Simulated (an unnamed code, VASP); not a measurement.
## Cross-check of TaSe2 between VASP and the unnamed code

One calculation is typed for both programs; each brings its own data sets. How far apart do they land? The cell is taken from a series of runs on this material, whose earlier steps may have relaxed, scaled, displaced or heated it; both programs get it as it stands.

Method: plane waves, with VASP 6.6.1 beside it; PBEsol, in the unnamed code.

## Step 1: The structure

It takes space group R-3m (No. 166, trigonal). Conventional cell: a = 3.423 Å, b = 3.423 Å, c = 19.432 Å, α = 90.00°, β = 90.00°, γ = 120.00°. Ta has 6 Se at 2.58 Å nearest. Se has 3 Ta at 2.58 Å nearest. Farther neighbours and most contacts between anions are not listed.

As a file:

```cif
data_structure
_symmetry_space_group_name_H-M 'P 1'
_symmetry_Int_Tables_number 1
_cell_length_a 6.7722
_cell_length_b 6.7722
_cell_length_c 6.7722
_cell_angle_alpha 29.279
_cell_angle_beta 29.279
_cell_angle_gamma 29.279
_cell_volume 65.73
loop_
_atom_site_label
_atom_site_type_symbol
_atom_site_fract_x
_atom_site_fract_y
_atom_site_fract_z
_atom_site_occupancy
Ta1 Ta 0.00000 0.00000 0.00000 1
Se2 Se 0.24770 0.24770 0.24770 1
Se3 Se 0.75230 0.75230 0.75230 1
```

## Step 2: VASP: relaxation of cell and atoms, PBEsol

The relaxed volume is the usual yardstick between codes: in a stiff, nearly cubic crystal its relative difference is about their pressure difference at one cell divided by the bulk modulus.

Lines of VASP's logs that name or quote its potential files are left out.

Input file INCAR:

```
SYSTEM = TaSe2
PREC = Accurate
ENCUT = 500
EDIFF = 1E-07
NELM = 120
ISMEAR = 1
SIGMA = 0.2
LREAL = .FALSE.
ALGO = Normal
GGA = PS
NBANDS = 17
LASPH = .TRUE.
LORBIT = 11
LWAVE = .FALSE.
LCHARG = .FALSE.
ISIF = 3
IBRION = 2
NSW = 80
EDIFFG = -0.005
GGA_COMPAT = .FALSE.
NELMIN = 4
KPAR = 2
```

Input file POSCAR:

```
TaSe2
1.0
    1.7115991816      0.9881922483      6.4773536921
   -1.7115991816      0.9881922483      6.4773536921
    0.0000000000     -1.9763844965      6.4773536921
Ta Se
1 2
Direct
    0.0000000000      0.0000000000      0.0000000000
    0.2477022102      0.2477022102      0.2477022102
    0.7522977898      0.7522977898      0.7522977898
```

Input file KPOINTS:

```
Automatic mesh
0
Gamma
18 18 18
0 0 0
```

The projector-augmented-wave data sets are Ta_pv and Se (PBE family, release 64).

Command:

```
mpirun -np 2 vasp_std
```

Numbers of over 12 decimals in the logs are rounded to 6 here.

Output:

```text
[banner, memory and clock lines left out]
running    2 mpi-ranks, on    1 nodes
 distrk:  each k-point on    1 cores,    2 groups
 distr:  one band on    1 cores,    1 groups

 POSCAR found type information on POSCAR TaSe
 POSCAR found :  2 types and       3 ions
|                                                                             |
|               ----> ADVICE to this user running VASP <----                  |
|                                                                             |
|     You enforced a specific xc type in the INCAR file but a different       |
|     [... a line on the potential file left out ...]
|     I HOPE YOU KNOW WHAT YOU ARE DOING!                                     |
|                                                                             |

 LDA part: xc-table for (Slater+PW92), standard interpolation
 POSCAR, INCAR and KPOINTS ok, starting setup
 FFT: planning ... GRIDC
 FFT: planning ... GRID_SOFT
 FFT: planning ... GRID
 WAVECAR not read
 entering main loop
       N       E                     dE             d eps       ncg     rms          rms(c)
DAV:   1     0.143009601759E+03    0.14301E+03   -0.11117E+04 19744   0.116E+03
DAV:   2    -0.176315612719E+02   -0.16064E+03   -0.15801E+03 25891   0.281E+02
DAV:   3    -0.237241456060E+02   -0.60926E+01   -0.60514E+01 25403   0.523E+01
DAV:   4    -0.237804255828E+02   -0.56280E-01   -0.56223E-01 25979   0.538E+00
DAV:   5    -0.237809125475E+02   -0.48696E-03   -0.48684E-03 26023   0.491E-01    0.157E+01
DAV:   6    -0.228437757331E+02    0.93714E+00   -0.48550E+00 22807   0.128E+01    0.724E+00
DAV:   7    -0.227070423917E+02    0.13673E+00   -0.10036E+00 21029   0.495E+00    0.365E+00
DAV:   8    -0.226716172516E+02    0.35425E-01   -0.18703E-01 25703   0.272E+00    0.438E-01
DAV:   9    -0.226703127423E+02    0.13045E-02   -0.64845E-03 23645   0.624E-01    0.161E-01
DAV:  10    -0.226703251766E+02   -0.12434E-04   -0.11513E-03 24812   0.220E-01    0.571E-02
DAV:  11    -0.226703358910E+02   -0.10714E-04   -0.10085E-04 23111   0.591E-02    0.330E-02
DAV:  12    -0.226703527289E+02   -0.16838E-04   -0.17895E-05 22513   0.311E-02    0.685E-03
DAV:  13    -0.226703519956E+02    0.73329E-06   -0.49276E-06 26007   0.151E-02    0.185E-03
DAV:  14    -0.226703522361E+02   -0.24051E-06   -0.80793E-07 21047   0.511E-03    0.150E-03
DAV:  15    -0.226703522187E+02    0.17389E-07   -0.91062E-08 19088   0.204E-03
   1 F= -.22670352E+02 E0= -.22670238E+02  d E =-.226704E+02
 curvature:   0.00 expect dE= 0.000E+00 dE for cont linesearch  0.000E+00
 trial: gam= 0.00000 g(F)=  0.172E-03 g(S)=  0.704E-03 ort = 0.000E+00 (trialstep = 0.100E+01)
 search vector abs. value=  0.876E-03
 bond charge predicted
       N       E                     dE             d eps       ncg     rms          rms(c)
DAV:   1    -0.226732058019E+02   -0.28536E-02   -0.10232E-01 23058   0.295E+00    0.483E-01
DAV:   2    -0.226707550171E+02    0.24508E-02   -0.74977E-03 22076   0.623E-01    0.187E-01
DAV:   3    -0.226701244383E+02    0.63058E-03   -0.20180E-03 20763   0.235E-01    0.718E-02
DAV:   4    -0.226699922619E+02    0.13218E-03   -0.53539E-04 24221   0.163E-01    0.303E-02
DAV:   5    -0.226699914287E+02    0.83322E-06   -0.21186E-05 25789   0.342E-02    0.173E-02
DAV:   6    -0.226699902310E+02    0.11977E-05   -0.36377E-06 24622   0.117E-02    0.306E-03
DAV:   7    -0.226699902414E+02   -0.10438E-07   -0.67964E-07 24634   0.571E-03
   2 F= -.22669990E+02 E0= -.22669860E+02  d E =0.361977E-03
 trial-energy change:    0.000362  1 .order    0.000354   -0.000876    0.001585
 step:   0.3518(harm=  0.3560)  dis= 0.00072  next Energy=   -22.670506 (dE=-0.154E-03)
 bond charge predicted
       N       E                     dE             d eps       ncg     rms          rms(c)
DAV:   1    -0.226718445750E+02   -0.18543E-02   -0.42868E-02 23001   0.190E+00    0.313E-01
DAV:   2    -0.226708159177E+02    0.10287E-02   -0.30763E-03 22009   0.402E-01    0.121E-01
DAV:   3    -0.226705521612E+02    0.26376E-03   -0.82275E-04 20750   0.152E-01    0.453E-02
DAV:   4    -0.226705017758E+02    0.50385E-04   -0.21504E-04 24173   0.104E-01    0.200E-02
DAV:   5    -0.226705032513E+02   -0.14755E-05   -0.85308E-06 25740   0.219E-02    0.112E-02
DAV:   6    -0.226705044372E+02   -0.11858E-05   -0.14994E-06 24524   0.757E-03    0.195E-03
DAV:   7    -0.226705043512E+02    0.85940E-07   -0.27221E-07 22354   0.362E-03
   3 F= -.22670504E+02 E0= -.22670385E+02  d E =-.152132E-03
 curvature:  -0.18 expect dE=-0.536E-06 dE for cont linesearch -0.459E-07
 trial: gam=-0.01372 g(F)=  0.116E-06 g(S)=  0.289E-05 ort = 0.150E-04 (trialstep = 0.870E+00)
 search vector abs. value=  0.276E-05
 reached required accuracy - stopping structural energy minimisation
```

OUTCAR, selected parts (step 2):

```text
ion  position               nearest neighbor table
   1  0.000  0.000  0.000-   3 2.58   3 2.58   2 2.58   2 2.58   3 2.58   2 2.58
   2  0.248  0.248  0.248-   1 2.58   1 2.58   1 2.58
   3  0.752  0.752  0.752-   1 2.58   1 2.58   1 2.58

  LATTYP: Found a trigonal (rhomboedric) cell.
 ALAT       =     6.7721640951
 COS(alpha) =     0.8722446223

 Subroutine GETGRP returns: Found 12 space group operations
 (whereof 12 operations were pure point group operations)

The static configuration has the point symmetry D_3d.

 Found    580 irreducible k-points:

   k-points           NKPTS =    580   k-points in BZ     NKDIM =    580   number of bands    NBANDS=     17

   dimension x,y,z NGX =    50 NGY =   50 NGZ =   50
   dimension x,y,z NGXF=   100 NGYF=  100 NGZF=  100

   ENCUT  =  500.0 eV  36.75 Ry    6.06 a.u.  12.35 12.35 12.35*2*pi/ulx,y,z

   NELECT =      23.0000    total number of electrons

 k-points in reciprocal lattice and weights: Automatic mesh
   0.00000000  0.00000000  0.00000000       0.000
   0.05555556 -0.00000000 -0.00000000       0.001
   0.11111111 -0.00000000 -0.00000000       0.001
   0.16666667 -0.00000000 -0.00000000       0.001
   0.22222222 -0.00000000  0.00000000       0.001
   0.27777778 -0.00000000  0.00000000       0.001
   0.33333333  0.00000000  0.00000000       0.001
   0.38888889 -0.00000000  0.00000000       0.001
   0.44444444 -0.00000000  0.00000000       0.001
[...]
-0.44444444  0.50000000  0.44444444       0.001
   0.50000000  0.50000000  0.50000000       0.000

 average (electrostatic) potential at core
       1 -38.7002       2 -53.8122       3 -53.8122

 E-fermi :   4.5169

 k-point     1 :       0.0000    0.0000    0.0000
  band No.  band energies     occupation
    ...
      6      -2.1796      2.00000
      7       1.5420      2.00000
      8       1.5420      2.00000
      9       3.3108      2.00000
     10       4.2231      2.05804
     11       4.7208     -0.05406
     12       4.7208     -0.05406
     13       4.8052     -0.06033
     14       4.8052     -0.06033
     15       8.5496      0.00000
    ...

 k-point     2 :       0.0556   -0.0000   -0.0000
  band No.  band energies     occupation
    ...
      8       1.5624      2.00000
      9       3.3581      2.00000
     10       4.0060      2.00181
     11       4.2833      2.06984
     12       4.3482      2.00063
     13       5.1154     -0.00019
     14       5.2429     -0.00000
     15       8.3258     -0.00000
     16       8.5184      0.00000
     17       9.3605      0.00000

 k-point     3 :       0.1111   -0.0000   -0.0000
  band No.  band energies     occupation
    ...
      8       1.6137      2.00000
      9       3.1292      2.00000
     10       3.4234      2.00000
     11       3.8492      2.00002
     12       4.3318      2.03114
     13       5.2846     -0.00000
     14       5.6762     -0.00000
     15       8.0100     -0.00000
     16       8.4524     -0.00000
     17       9.9996      0.00000

  Total        0.0076250      0.0076250     -0.0079759      0.0000000     -0.0000000      0.0000000
  in kB        0.1854695      0.1854695     -0.1940051      0.0000000     -0.0000000      0.0000000
  external PRESSURE =       0.0589779 kB  Pullay stress =       0.0000000 kB

  energy-cutoff  :      500.00
  volume of cell :       65.87
      direct lattice vectors                 reciprocal lattice vectors
     1.712696749  0.988825929  6.482279343     0.291937262  0.168550057  0.051422241
    -1.712696749  0.988825929  6.482279343    -0.291937262  0.168550057  0.051422241
     0.000000000 -1.977651858  6.482279343     0.000000000 -0.337100114  0.051422241

 POSITION                                       TOTAL-FORCE (eV/Angst)
 -----------------------------------------------------------------------------------
     -0.00000      0.00000      0.00000         0.000000     -0.000000      0.000000
      0.00000      0.00000      4.81630         0.000000     -0.000000     -0.001096
      0.00000      0.00000     14.63053         0.000000      0.000000      0.001096
 -----------------------------------------------------------------------------------
    total drift:                               -0.000000     -0.000000     -0.000000

  FREE ENERGIE OF THE ION-ELECTRON SYSTEM (eV)
  ---------------------------------------------------
  free  energy   TOTEN  =       -22.6705043512 eV

  energy  without entropy=      -22.6701451499  energy(sigma->0) =      -22.67038462

 reached required accuracy - stopping structural energy minimisation

 total charge
# of ion       s       p       d       tot
------------------------------------------
    1        0.297   6.188   2.310   8.794
    2        1.474   2.351   0.059   3.885
    3        1.474   2.351   0.059   3.885
--------------------------------------------------
tot          3.245  10.890   2.428  16.564

[... 3 further parts left out ...]
```

CONTCAR:

```
TaSe2
   1.00000000000000
     1.7126967488699250    0.9888259290588399    6.4822793428111876
    -1.7126967488699250    0.9888259290588399    6.4822793428111876
     0.0000000000000000   -1.9776518580175397    6.4822793428111760
  Ta              Se
     1     2
Direct
     0.0000000000000000    0.0000000000000000    0.0000000000000000
     0.2476651467146767    0.2476651467146767    0.2476651467146768
     0.7523348532853232    0.7523348532853232    0.7523348532853232
```

The run keeps the 12 symmetry operations of its start, so it cannot find a distortion of lower symmetry.

## Step 3: unnamed code: relaxation of cell and atoms, PBEsol

The unnamed code runs on its default PAW (the set named soft_2) files.

The same cell, functional, mesh and smearing now go to the unnamed code, which takes its cutoff from its data sets.

Input file input.yaml:

```yaml
crystal:
  lattice:
    - [1.7115991816, 0.9881922483, 6.4773536921]
    - [-1.7115991816, 0.9881922483, 6.4773536921]
    - [0.0, -1.9763844965, 6.4773536921]
  atoms:
    - { symbol: Ta, position: [0.0, 0.0, 0.0] }
    - { symbol: Se, position: [0.2477022102, 0.2477022102, 0.2477022102] }
    - { symbol: Se, position: [0.7522977898, 0.7522977898, 0.7522977898] }
kpoints:
  mp_grid: { grid: [18, 18, 18] }
hamiltonian:
  xc: pbesol
scf:
  occupations: { method: methfessel_paxton, width: 0.2 }
output:
  forces: true
  stress: true
  eigenvalues: true
relax:
  adjacent_minimum: "off"
  f_tol: 0.001
  max_steps: 60
  cell: { stress_tol: 0.01 }
```

Command:

```
dft run input.yaml --threads 16 --pin off --max-ram 61440MiB --backend cuda --events-out ev --progress --plain --runs-dir out --max-vram 78GiB
```

Output:

```text
basis.fft_grid_basis auto: the FFT boxes are laid along the combinations [[1, 0, -1], [0, 1, -1], [0, 0, 1]] of the cell's own vectors, 3.423, 3.423 and 6.772 Å long. The dense box has 24×24×48 points. Along the cell's own vectors, as sized, it would have 48×48×48, 4.00 times as many. Of the 12 symmetry operations that the crystal satisfies within crystal.symmetry.tolerance (time reversal apart; of a slab, those that keep its plane) the dense box along the cell's own vectors carries 12, and the one as laid loses 8 of those. basis.fft_grid_basis: typed keeps the cell's own vectors: state it whe
Engine: dft, aarch64-unknown-linux-gnu
Pseudopotentials: kind: paw
Pseudopotential: Ta, paw, valence charge 13, recommended cutoff 420 eV (normal), Ta.paw
Pseudopotential: Se, paw, valence charge 16, recommended cutoff 420 eV (normal), Se.paw
Functional definition: PBEsol
  exchange = pbesol_x
  correlation = pbesol_c
device memory: the entry about to start is reckoned to put 15.2 GiB on a device that reports 135.1 GiB free (of which the cap on the GPU budget leaves the run 78.0 GiB)
GPU FFT provider: cuFFT
GPU libraries: cuBLAS 13.8.1, cuFFT 12.4.0, cuSOLVER 12.3.2
GPU matrix products: emulated (plane waves: as basis.precision tells), large ones in fixed point in workspaces of 1.00 GiB
[...]
Basis set: ecut = 420 eV, 1287 PW (Γ), FFT grids on a1−a3, a2−a3, a3, exchange–correlation on 48×48×96 points (8 copies of the dense FFT grid, shifted against one another)
[...]
k-points: 580 of 5832
[...]
SCF 4 converged in 6 iterations: F = -20657.347893 eV  dr2 = 2.74e-13
[...]
SCF converged after 6 iterations
[...]
- [1.711884, 0.988357, 6.476053]
    - [-1.711884, 0.988357, 6.476053]
    - [0.0, -1.976713, 6.476053]
  atoms:
    - { symbol: Ta, position: [0, 0, 0] }
    - { symbol: Se, position: [0.247701, 0.247701, 0.247701] }
    - { symbol: Se, position: [0.752299, 0.752299, 0.752299] }
```

Wall time 11 s (1 × NVIDIA GB200 (shared by up to 2 runs) with 16 threads of Arm Neoverse V2, shared host); peak memory 1.2 GiB.

## Step 4: Differences

Known differences besides the potentials themselves: the data sets hold 45 valence electrons in the unnamed code (on its default PAW (the set named soft_2) files) and 23 in VASP; the cutoff is 420 eV in the unnamed code and 500 eV in VASP; the unnamed code makes its cores anew for this functional, VASP keeps those of its PBE data sets. Total energies have different zeros and are not compared.

Compared:

| quantity | unnamed code | VASP | difference |
| --- | --- | --- | --- |
| volume (Å³) | 65.74 | 65.87 | -0.19 % |
| edge a after relaxation, in the typed setting (Å) | 6.771 | 6.777 | -0.09 % |

## Step 5: Outcome

```yaml
difference_in_volume_relaxation_of_cell_and_atoms_pbesol: -0.19 %
```

What this shows: The difference in volume is -0.19 % (relaxation of cell and atoms, PBEsol), within the 1.2 % picked in this series as the mark of a large difference, as far as the stopping tolerances let one tell. The data sets hold unlike numbers of valence electrons (45 in the unnamed code and 23 in VASP), so part of the differences may come from the potentials. How closely two codes agree says nothing of how well the functional describes the real material.

[Lines on the potential files, build, host, timing and source positions are cut from VASP's logs without a mark.]

[Logs are printed without paths, hosts, clocks, repeated set-up lines and the standing remarks that a program may print on its own settings, such as how far it seeks lower states.]

[Hosts, paths, dates, database ids (printed as entryN), source tags and the programs' standing remarks are cut or masked in the printed files.]

[VASP runs that did not converge can be left out without a line of their own.]
